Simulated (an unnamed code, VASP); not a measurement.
# Cross-check of ZnCl2 between VASP and the unnamed code, part 2 of 2

One calculation is typed for both programs; each brings its own data sets and cutoff. How far apart do they land?

VASP 6.6.1 and the unnamed code.

So far: The starting structure; the unnamed code: band structure, LDA; VASP: band structure, LDA.

The database entry behind the starting cell has ideal inner coordinates that were not refined, so it need not match the best structure at ambient conditions.

## (3) VASP: band structure, LDA (continued)

Level of this step: LDA; plane waves and PAW (Zn_sv_GW, Cl_GW) (VASP).

Numbers of over 12 decimals in the logs are rounded to 6 here.

Parts of OUTCAR (step 3):

```text
ion  position               nearest neighbor table
   1  0.000  0.000  0.000-   3 2.26   6 2.26   3 2.26   6 2.26
   2  0.500  0.500  0.500-   4 2.26   5 2.26   5 2.26   4 2.26
   3  0.000  0.500  0.122-   1 2.26   1 2.26
   4  0.000  0.500  0.622-   2 2.26   2 2.26
   5  0.500  0.000  0.378-   2 2.26   2 2.26
   6  0.500  0.000  0.878-   1 2.26   1 2.26

  LATTYP: Found a simple tetragonal cell.
 ALAT       =     3.7000000000
 C/A-ratio  =     2.8837837838

 Subroutine GETGRP returns: Found 16 space group operations
 (whereof  8 operations were pure point group operations)

The static configuration has the point symmetry D_2d.
 The point group associated with its full space group is D_4h.

 Found      6 irreducible k-points:

   k-points           NKPTS =      6   k-points in BZ     NKDIM =      6   number of bands    NBANDS=     44

   dimension x,y,z NGX =    28 NGY =   28 NGZ =   72
   dimension x,y,z NGXF=    56 NGYF=   56 NGZF=  144

   ENCUT  =  430.0 eV  31.60 Ry    5.62 a.u.   6.26  6.26 18.04*2*pi/ulx,y,z

   NELECT =      68.0000    total number of electrons

 k-points in reciprocal lattice and weights: Automatic mesh
   0.00000000  0.00000000  0.00000000       0.062
   0.25000000  0.00000000  0.00000000       0.250
   0.50000000  0.00000000  0.00000000       0.125
   0.25000000  0.25000000  0.00000000       0.250
   0.50000000  0.25000000  0.00000000       0.250
   0.50000000  0.50000000  0.00000000       0.062

 average (electrostatic) potential at core
       1 -82.1851       2 -82.1851       3 -84.1713       4 -84.1713       5 -84.1713
       6 -84.1713

 E-fermi :  -0.2373

 k-point     1 :       0.0000    0.0000    0.0000
  band No.  band energies     occupation
    ...
     30      -0.7622      2.00000
     31      -0.7622      2.00000
     32      -0.5624      2.00000
     33      -0.4748      2.00000
     34      -0.4748      2.00000
     35       3.1371      0.00000
     36       4.4127      0.00000
     37       4.9795      0.00000
     38       5.4384      0.00000
     39       7.8697      0.00000
    ...

 k-point     2 :       0.2500    0.0000    0.0000
  band No.  band energies     occupation
    ...
     30      -1.0662      2.00000
     31      -1.0016      2.00000
     32      -0.9499      2.00000
     33      -0.7309      2.00000
     34      -0.5285      2.00000
     35       4.2364      0.00000
     36       4.6465      0.00000
     37       6.4733      0.00000
     38       6.5431      0.00000
     39       7.6423      0.00000
    ...

 k-point     3 :       0.5000    0.0000    0.0000
  band No.  band energies     occupation
    ...
     30      -1.4847      2.00000
     31      -1.0280      2.00000
     32      -1.0280      2.00000
     33      -0.6700      2.00000
     34      -0.6700      2.00000
     35       4.6102      0.00000
     36       4.6102      0.00000
     37       7.6260      0.00000
     38       7.6260      0.00000
     39       8.1092      0.00000
    ...

  Total       -2.0521251     -2.0521251     -1.2569458      0.0000000      0.0000000      0.0000000
  in kB      -22.5084994    -22.5084994    -13.7866666      0.0000000      0.0000000      0.0000000
  external PRESSURE =     -19.6012218 kB  Pullay stress =       0.0000000 kB

  energy-cutoff  :      430.00
  volume of cell :      146.07
      direct lattice vectors                 reciprocal lattice vectors
     3.700000000  0.000000000  0.000000000     0.270270270  0.000000000  0.000000000
     0.000000000  3.700000000  0.000000000     0.000000000  0.270270270  0.000000000
     0.000000000  0.000000000 10.670000000     0.000000000  0.000000000  0.093720712

 POSITION                                       TOTAL-FORCE (eV/Angst)
 -----------------------------------------------------------------------------------
      0.00000      0.00000      0.00000         0.000000     -0.000000      0.000000
      1.85000      1.85000      5.33500        -0.000000     -0.000000      0.000000
      0.00000      1.85000      1.30545        -0.000000      0.000000     -0.004086
      0.00000      1.85000      6.64045        -0.000000      0.000000     -0.004086
      1.85000      0.00000      4.02955        -0.000000     -0.000000      0.004086
      1.85000      0.00000      9.36455        -0.000000      0.000000      0.004086
 -----------------------------------------------------------------------------------
    total drift:                                0.000000      0.000000      0.000000

  FREE ENERGIE OF THE ION-ELECTRON SYSTEM (eV)
  ---------------------------------------------------
  free  energy   TOTEN  =       -19.3134406225 eV

  energy  without entropy=      -19.3134406225  energy(sigma->0) =      -19.31344062

 total charge
# of ion       s       p       d       f       tot
--------------------------------------------------
    1        2.263   6.193   9.487   0.004  17.947
    2        2.263   6.193   9.487   0.004  17.947
    3        1.579   3.460   0.024   0.000   5.064
    4        1.579   3.460   0.024   0.000   5.064
    5        1.579   3.460   0.024   0.000   5.064
    6        1.579   3.460   0.024   0.000   5.064
--------------------------------------------------
tot         10.842  26.229  19.070   0.009  56.150

[... 3 further parts left out ...]
```

The run ends at a pressure of -1.96 GPa, with forces up to 0.0041 eV/Å.

## (4) Side by side

Known differences besides the PAW data sets themselves: the two LDA forms differ slightly; the data sets hold 52 valence electrons in the unnamed code (default PAW (the set named soft_2) files) and 68 in VASP; the cutoff is 420 eV in the unnamed code and 430 eV in VASP; the unnamed code makes its cores anew for this functional, VASP keeps those of its LDA data sets. Total energies have different zeros and are not compared.

Both answers:

```
                     quantity  unnamed  VASP  difference
gap over the path points (eV)   3.596  3.612      -0.016
```

Levels at points of the path, from each program's valence-band top (eV; 4 filled, then empty):

```csv
k (reciprocal lattice),unnamed code,VASP
0.000 0.000 0.000,-0.29 -0.09 0.00 0.00 3.60 4.87 5.46,-0.29 -0.09 0.00 0.00 3.61 4.89 5.45
0.000 0.136 0.000,-0.34 -0.28 -0.20 -0.01 4.08 5.02 5.98,-0.34 -0.28 -0.20 -0.01 4.09 5.04 5.98
0.000 0.318 0.000,-0.62 -0.52 -0.24 -0.09 4.94 5.11 7.28,-0.62 -0.52 -0.24 -0.09 4.95 5.13 7.28
0.000 0.500 0.000,-0.55 -0.55 -0.20 -0.20 5.07 5.07 8.10,-0.55 -0.55 -0.20 -0.20 5.08 5.08 8.10
0.091 0.500 0.000,-0.59 -0.59 -0.30 -0.30 5.32 5.32 8.01,-0.59 -0.59 -0.30 -0.30 5.33 5.33 8.01
0.273 0.500 0.000,-0.98 -0.98 -0.78 -0.78 6.24 6.24 6.88,-0.98 -0.98 -0.79 -0.79 6.25 6.25 6.88
0.455 0.500 0.000,-1.51 -1.51 -1.07 -1.07 6.10 6.10 6.29,-1.52 -1.52 -1.07 -1.07 6.10 6.10 6.30
0.455 0.455 0.000,-1.52 -1.43 -1.07 -1.03 6.11 6.15 6.28,-1.52 -1.44 -1.07 -1.04 6.11 6.15 6.29
0.273 0.273 0.000,-1.08 -0.72 -0.57 -0.41 5.98 6.06 7.49,-1.08 -0.72 -0.57 -0.41 5.99 6.07 7.50
0.091 0.091 0.000,-0.29 -0.26 -0.18 -0.09 4.07 5.09 5.88,-0.29 -0.26 -0.18 -0.09 4.09 5.11 5.88
```

At this near-relaxed geometry the largest component of a force difference is 38 meV/Å. Among the levels compared (up to four filled and three empty ones at each point), filled levels agree within 4 meV and empty ones within 16 meV.

## (5) Looking for the cause

The difference is large enough to ask for its cause, so further runs change the set-up of one program at a time, as the table lists.

| run | r.m.s. force difference (meV/Å) |
| --- | --- |
| as above | 18 |
| cores kept as stored, as VASP does, whose cores stay as stored | 16 |
| unnamed code's all-electron LAPW method | 17 |
| unnamed code's larger PAW set (cutoff 900 eV) | 17 |
| norm-conserving potentials (cutoff 1143 eV) | 19 |

Wall times of the further runs, in the table's order: the unnamed code 1.6 s, the unnamed code 17 s, the unnamed code 5.8 s and the unnamed code 6.8 s, on 4 threads of Arm Neoverse V1, shared host.

## (6) Results

```json
{"r.m.s. force difference (band structure, LDA)": "18 meV/Å"}
```

The r.m.s. force difference is 18 meV/Å (band structure, LDA), beyond the 12 meV/Å picked in this series as the mark of a large difference. For band structure, LDA: no further run halves the r.m.s. force difference; only the unnamed code's side was varied, and the unnamed code's runs with other potentials lie closer to each other than to VASP, which for this quantity points to VASP's side; this was not tested here. The all-electron run, which needs no data set, lies 17 meV/Å from VASP, against 18 for the unnamed code's PAW result. 1 further run on this material is not shown. Differences of this kind measure data sets and numerical settings, not the functional's error against experiment.

[Lines on the potential files, build, host, timing and source positions are cut from VASP's logs without a mark.]

[Logs are printed without paths, hosts, clocks, repeated set-up lines and the standing remarks that a program may print on its own settings, such as how far it seeks lower states.]

[Hosts, paths, dates, database ids (printed as entryN), source tags and the programs' standing remarks are cut or masked in the printed files.]
